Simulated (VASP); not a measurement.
# BePd (P4/mmm) in VASP: further runs

BePd is run at these levels: PBEsol; tasks: single point.

All numbers are computed with VASP 6.6.1; they aren't measurements. Logs are shortened: lines on timing, memory, paths and dates and some standing lists are left out, and cuts for length are marked.

## (1) The cell of the first run

It takes space group P4/mmm (No. 123, tetragonal). Conventional cell: a = 3.158 Å, b = 3.158 Å, c = 2.232 Å, α = 90.00°, β = 90.00°, γ = 90.00°. Be (site symmetry 4/mmm) has 2 Be at 2.23 Å and 8 Pd at 2.50 Å within 3.0 Å. Pd (site symmetry 4/mmm) has 2 Pd at 2.23 Å and 8 Be at 2.50 Å within 3.0 Å.

## (2) Single point, PBEsol

Contents of INCAR:

```
SYSTEM = BePd
ALGO = Fast ; EDIFF = 1E-7
ENCUT = 520 ; GGA = PS
ISIF = 2 ; ISMEAR = 0
LASPH = .TRUE. ; LCHARG = .FALSE.
LREAL = .FALSE. ; LWAVE = .FALSE.
NBANDS = 13 ; NELM = 80
PREC = Accurate ; SIGMA = 0.15
```

Contents of KPOINTS:

```
k-points
0
G
  18 18 18
  0 0 0
```

Contents of POSCAR:

```
BePd
1.0
    3.1576446967      0.0000000000      0.0000000000
    0.0000000000      3.1576446967      0.0000000000
    0.0000000000      0.0000000000      2.2324548006
Be Pd
1 1
Direct
    0.0000000000      0.0000000000      0.0000000000
    0.5000000000      0.5000000000      0.5000000000
```

Potentials or basis: VASP PAW PBE potentials, release 64 (Be, Pd).

On the command line:

```
$ cat potpaw_PBE.64/Be/POTCAR potpaw_PBE.64/Pd/POTCAR > POTCAR
$ mpirun -np 1 vasp_std > vasp.out
```

OUTCAR:

```text
SYSTEM = BePd
   EDIFF = 1E-7
   ENCUT = 520
   GGA = PS
   ISIF = 2
   ISMEAR = 0
   LASPH = .TRUE.
   LREAL = .FALSE.
   NELM = 80
   PREC = Accurate

 ion  position               nearest neighbor table
   1  0.000  0.000  0.000-   2 2.50   2 2.50   2 2.50   2 2.50   2 2.50   2 2.50   2 2.50   2 2.50

   2  0.500  0.500  0.500-   1 2.50   1 2.50   1 2.50   1 2.50   1 2.50   1 2.50   1 2.50   1 2.50

  LATTYP: Found a simple tetragonal cell.
 ALAT       =     3.1576446967
 C/A-ratio  =     0.7070000000

  Lattice vectors:

 A1 = (   3.1576446967,   0.0000000000,   0.0000000000)
 A2 = (   0.0000000000,   3.1576446967,   0.0000000000)
 A3 = (   0.0000000000,   0.0000000000,   2.2324548006)

Analysis of symmetry for initial positions (statically):
=====================================================================
 Subroutine PRICEL returns:
 Original cell was already a primitive cell.

 Routine SETGRP: Setting up the symmetry group for a
 simple tetragonal supercell.

 Subroutine GETGRP returns: Found 16 space group operations
 (whereof 16 operations were pure point group operations)
 out of a pool of 16 trial point group operations.

The static configuration has the point symmetry D_4h.

Analysis of symmetry for dynamics (positions and initial velocities):
=====================================================================
 Subroutine PRICEL returns:
 Original cell was already a primitive cell.

 Routine SETGRP: Setting up the symmetry group for a
 simple tetragonal supercell.

 Subroutine GETGRP returns: Found 16 space group operations
 (whereof 16 operations were pure point group operations)
 out of a pool of 16 trial point group operations.

The dynamic configuration has the point symmetry D_4h.

 Subroutine INISYM returns: Found 16 space group operations
 (whereof 16 operations are pure point group operations),
 and found     1 'primitive' translations

----------------------------------------------------------------------------------------

                                     Primitive cell

  volume of cell :      22.2592

  direct lattice vectors                    reciprocal lattice vectors
     3.157644697  0.000000000  0.000000000     0.316691742  0.000000000  0.000000000
     0.000000000  3.157644697  0.000000000     0.000000000  0.316691742  0.000000000
     0.000000000  0.000000000  2.232454801     0.000000000  0.000000000  0.447937400

  length of vectors
     3.157644697  3.157644697  2.232454801     0.316691742  0.316691742  0.447937400

  position of ions in fractional coordinates (direct lattice)
     0.000000000  0.000000000  0.000000000
     0.500000000  0.500000000  0.500000000

[... 91 lines left out ...]
   ISMEAR =     0;   SIGMA  =   0.15  broadening in eV -4-tet -1-fermi 0-gaus
   EFERMI_NEDOS =   21; number of points for ismear=-14 and -15
   IALGO  =     68    algorithm
   IMIX   =      4    mixing-type and parameters
     AMIX     =   0.40;   BMIX     =  1.00
     AMIX_MAG =   1.60;   BMIX_MAG =  1.00
  volume/ion in A,a.u.               =      11.13        75.11
  Fermi-wavevector in a.u.,A,eV,Ry     =   1.332393  2.517857 24.154012  1.775270
  Thomas-Fermi vector in A             =   2.461331
   LORBIT       =      0    0 simple, 1 ext, 2 COOP (PROOUT), +10 PAW based schemes
   GGA     = PS    functional components
   LHFCALC =     F    Hartree Fock is set to
   AEXX    =    0.0000 exact exchange contribution
   IVDW    =     0    specifies the selected vdW correction
   LEPSILON=     F    determine dielectric tensor
   LRPA    =     F    only Hartree local field effects (RPA)
 non-spin polarized calculation
 RMM-DIIS sequential band-by-band and
 Gauss-broadening in eV      SIGMA  =   0.15
  energy-cutoff  :      520.00
  volume of cell :       22.26
 maximum number of plane-waves:       612
 NGX is ok and might be reduce to    24
   NGX = 11   NGY = 11   NGZ =  9

 number of electron      12.0000001 magnetization

 Free energy of the ion-electron system (eV)
  ---------------------------------------------------
  ext. energy  EPLUGINS =         0.00000000
  ---------------------------------------------------
  free energy    TOTEN  =        -9.57596798 eV

  energy without entropy =       -9.56789282  energy(sigma->0) =       -9.57193040

 E-fermi :   9.5852     XC(G=0): -12.4381

 val. band max:        9.5810075377   @ k =   0.2778   0.0000   0.5000
 cond. band min:       9.5938438665   @ k =   0.4444   0.4444   0.1111
 fundamental gap:      0.0128363288
 Fermi energy:         9.5852255307

 k-point     1 :       0.0000    0.0000    0.0000
  band No.  band energies     occupation
      1       0.1634      2.00000
      2       2.6186      2.00000
      3       4.4391      2.00000
      4       6.5131      2.00000
      5       9.0708      2.00000
      6       9.0708      2.00000
      7      12.0514      0.00000
      8      12.0514      0.00000
      9      20.3848      0.00000
     10      21.9465      0.00000
     11      23.6299      0.00000
     12      27.7289      0.00000
     13      27.7289      0.00000
[... 354 lines left out ...]
  band No.  band energies     occupation
      1       1.7418      2.00000
      2       2.8415      2.00000
      3       4.4554      2.00000
      4       5.2721      2.00000
      5       8.8332      2.00000
      6       9.0605      2.00000
      7       9.1958      1.99976
      8      14.5799      0.00000
      9      20.1589      0.00000
     10      21.4018      0.00000
     11      24.9059      0.00000
     12      25.7054      0.00000
     13      28.5233      0.00000

 [... further k-points ...]

------------------------ aborting loop because EDIFF is reached ----------------------------------------

  FORCE on cell =-STRESS in cart. coord.  units (eV):
  Direction    XX          YY          ZZ          XY          YZ          ZX
  --------------------------------------------------------------------------------------
  -------------------------------------------------------------------------------------
  Total       -2.1519359     -2.1519359     15.4330826      0.0000000      0.0000000      0.0000000
  in kB     -154.8926134   -154.8926134   1110.8465368      0.0000000      0.0000000      0.0000000
  external PRESSURE =     267.0204366 kB  Pullay stress =       0.0000000 kB

 VOLUME and BASIS-vectors are now :
 -----------------------------------------------------------------------------
  energy-cutoff  :      520.00
  volume of cell :       22.26
      direct lattice vectors                 reciprocal lattice vectors
     3.157644697  0.000000000  0.000000000     0.316691742  0.000000000  0.000000000
     0.000000000  3.157644697  0.000000000     0.000000000  0.316691742  0.000000000
     0.000000000  0.000000000  2.232454801     0.000000000  0.000000000  0.447937400

 POSITION                                       TOTAL-FORCE (eV/Angst)
 -----------------------------------------------------------------------------------
      0.00000      0.00000      0.00000         0.000000      0.000000      0.000000
      1.57882      1.57882      1.11623         0.000000      0.000000      0.000000
 -----------------------------------------------------------------------------------
    total drift:                                0.000000     -0.000000     -0.000000

  FREE ENERGIE OF THE ION-ELECTRON SYSTEM (eV)
  ---------------------------------------------------
  free  energy   TOTEN  =        -9.5759679780 eV

  energy  without entropy=       -9.5678928232  energy(sigma->0) =       -9.57193040
```

stdout:

```text
POSCAR found type information on POSCAR BePd
 POSCAR found :  2 types and       2 ions
 scaLAPACK will be used
 -----------------------------------------------------------------------------
|                                                                             |
|                                                                             |
|     You enforced a specific xc type in the INCAR file but a different       |
|     I HOPE YOU KNOW WHAT YOU ARE DOING!                                     |
|                                                                             |
 -----------------------------------------------------------------------------

 LDA part: xc-table for (Slater+PW92), standard interpolation
 POSCAR, INCAR and KPOINTS ok, starting setup
 FFT: planning ... GRIDC
 FFT: planning ... GRID_SOFT
 FFT: planning ... GRID
 WAVECAR not read
 entering main loop
```

It took 44 s on 1 thread of Intel Xeon Platinum 8559C (Emerald Rapids), shared host; peak memory 0.27 GiB.

What came out:

| Item | Value |
| --- | --- |
| Free energy | -9.5760 eV |
| Pressure | 26.7 GPa |
| Band gap on the k mesh | zero (bands 6 and 7 overlap by 5.13 eV) |

Caveat: the stress differs along the axes, from -15 to 111 GPa; the PAW data sets were made with another functional, which shifts forces and pressure a little.

## (3) Single point, PBEsol

Contents of INCAR:

```
SYSTEM = BePd
  PREC = Accurate
  ENCUT = 520
  EDIFF = 1E-6
  ISMEAR = 0
  SIGMA = 0.15
  LREAL = .False.
  LASPH = .True.
  NELM = 60
  ALGO = Fast
  ISIF = 2
  LWAVE = .False.
  LCHARG = .True.
  GGA = PS
  LELF = .True.
  LVHAR = .True.
  NBANDS = 13
```

Contents of KPOINTS:

```
Automatic mesh
0
Gamma
  18 18 18
  0 0 0
```

Contents of POSCAR:

```
BePd
1.0
    2.5062242566      0.0000000000      0.0000000000
    0.0000000000      2.5062242566      0.0000000000
    0.0000000000      0.0000000000      3.5438010989
Be Pd
1 1
Direct
    0.0000000000      0.0000000000      0.0000000000
    0.5000000000      0.5000000000      0.5000000000
```

Potentials or basis: VASP PAW PBE potentials, release 64 (Be, Pd).

On the command line:

```
$ cat potpaw_PBE.64/Be/POTCAR potpaw_PBE.64/Pd/POTCAR > POTCAR
$ mpirun -np 1 vasp_std > vasp.out
```

Wall time 58 s (1 thread of Intel Xeon Platinum 8559C (Emerald Rapids), shared host); peak memory 0.27 GiB.

Results (log left out):

```yaml
Free_energy: -10.6297 eV
Pressure: 9.6 GPa
Band_gap_on_the_k_mesh: zero (bands 6 and 7 overlap by 6.89 eV)
```

Stress tensor (GPa, compression positive):
```
 24.12   0.00   0.00
  0.00  24.12   0.00
  0.00   0.00 -19.48
```

Levels at points of the mesh, in eV from the Fermi level:
| k point | band 4 | band 5 | band 6 | band 7 | band 8 | band 9 |
| --- | --- | --- | --- | --- | --- | --- |
| (0.00, 0.00, 0.00) | -1.75 | -1.75 | -0.57 | 0.33 | 9.01 | 9.46 |
| (0.50, 0.00, 0.00) | -3.00 | -2.55 | -1.43 | 2.08 | 8.75 | 9.08 |
| (0.50, 0.50, 0.00) | -2.99 | 0.09 | 0.09 | 0.83 | 6.60 | 8.29 |
| (0.00, 0.00, 0.50) | -2.96 | -2.09 | -2.09 | -0.56 | 11.77 | 11.77 |
| (0.50, 0.00, 0.50) | -2.47 | -1.82 | -1.58 | -1.07 | 4.90 | 6.14 |
| (0.50, 0.50, 0.50) | -1.55 | 0.84 | 5.14 | 5.14 | 5.86 | 6.23 |

Caveat: the stress differs along the axes, from -19 to 24 GPa; the PAW data sets were made with another functional, which shifts forces and pressure a little.

## (4) Single point, PBEsol

Contents of INCAR:

```
SYSTEM = BePd
PREC = Accurate
ENCUT = 520
EDIFF = 1E-6
ISMEAR = 0
SIGMA = 0.15
LREAL = .FALSE.
LASPH = .TRUE.
NELM = 100
ALGO = Fast
ISIF = 2
LWAVE = .FALSE.
LCHARG = .FALSE.
GGA = PS
NBANDS = 13
```

Contents of KPOINTS:

```
Automatic mesh
0
G
  18 18 18
  0 0 0
```

Contents of POSCAR:

```
BePd
1.0
    2.9695918110      0.0000000000      0.0000000000
    0.0000000000      2.9695918110      0.0000000000
    0.0000000000      0.0000000000      2.5241530394
Be Pd
1 1
Direct
    0.0000000000      0.0000000000      0.0000000000
    0.5000000000      0.5000000000      0.5000000000
```

On the command line:

```
$ cat potpaw_PBE.64/Be/POTCAR potpaw_PBE.64/Pd/POTCAR > POTCAR
$ mpirun -np 1 vasp_std > vasp.out
```

It took 44 s on 1 thread of Intel Xeon Platinum 8559C (Emerald Rapids), shared host; peak memory 0.28 GiB.

The run converged. Its results:

| Item | Value |
| --- | --- |
| Free energy | -10.9613 eV |
| Pressure | 2.7 GPa |
| Band gap on the k mesh | zero (bands 6 and 7 overlap by 6.72 eV) |

Stress tensor (GPa, compression positive):
```
-11.13   0.00   0.00
  0.00 -11.13   0.00
  0.00   0.00  30.27
```

Levels at points of the mesh, in eV from the Fermi level:
```csv
k point,band 3,band 4,band 5,band 6,band 7,band 8,band 9,band 10
"(0.00, 0.00, 0.00)",-5.17,-2.53,-1.55,-1.55,4.10,4.10,9.15,13.37
"(0.50, 0.00, 0.00)",-4.99,-4.05,-2.38,-1.48,-0.54,9.42,11.03,12.35
"(0.50, 0.50, 0.00)",-2.25,-2.25,-2.12,-2.12,-1.53,4.18,5.19,11.57
"(0.00, 0.00, 0.50)",-4.29,-4.24,-3.16,-2.16,1.97,10.17,10.17,11.26
"(0.50, 0.00, 0.50)",-3.82,-3.06,-1.65,-0.72,-0.69,6.78,6.96,8.28
"(0.50, 0.50, 0.50)",-5.70,-1.31,-0.32,5.18,5.59,5.90,5.90,6.30
```

Caveat: the stress differs along the axes, from -11 to 30 GPa; the PAW data sets were made with another functional, which shifts forces and pressure a little.

## (5) Summary

| cell | further INCAR settings | gap on the mesh (eV) | pressure (GPa) |
| --- | --- | --- | --- |
| a = 3.158, b = 3.158, c = 2.232 Å, 2 atoms | ALGO = Fast; EDIFF = 1e-07; NBANDS = 13 | none | 26.7 |
| a = 2.506, b = 2.506, c = 3.544 Å, 2 atoms | ALGO = Fast; EDIFF = 1e-06; NBANDS = 13 | none | 9.6 |
| a = 2.970, b = 2.970, c = 2.524 Å, 2 atoms | ALGO = Fast; EDIFF = 1e-06; NBANDS = 13 | none | 2.7 |

Alike in all rows: task single point; level PBEsol; potentials or basis VASP PAW PBE potentials, release 64 (Be, Pd); no spin polarisation; k mesh 18 × 18 × 18; cutoff (eV) 520; smearing gaussian 0.15 eV.

Caveats: the PAW data sets were made with another functional, which shifts forces and pressure a little; the stress differs along the axes, from -15 to 111 GPa (at least some runs); the stress differs along the axes, from -19 to 24 GPa (at least some runs); the stress differs along the axes, from -11 to 30 GPa (at least some runs).

Total energies depend on the potentials used, so only differences within one code and one set of settings carry meaning.

The gap in the log of VASP goes by the Fermi energy; the results here count the filled bands.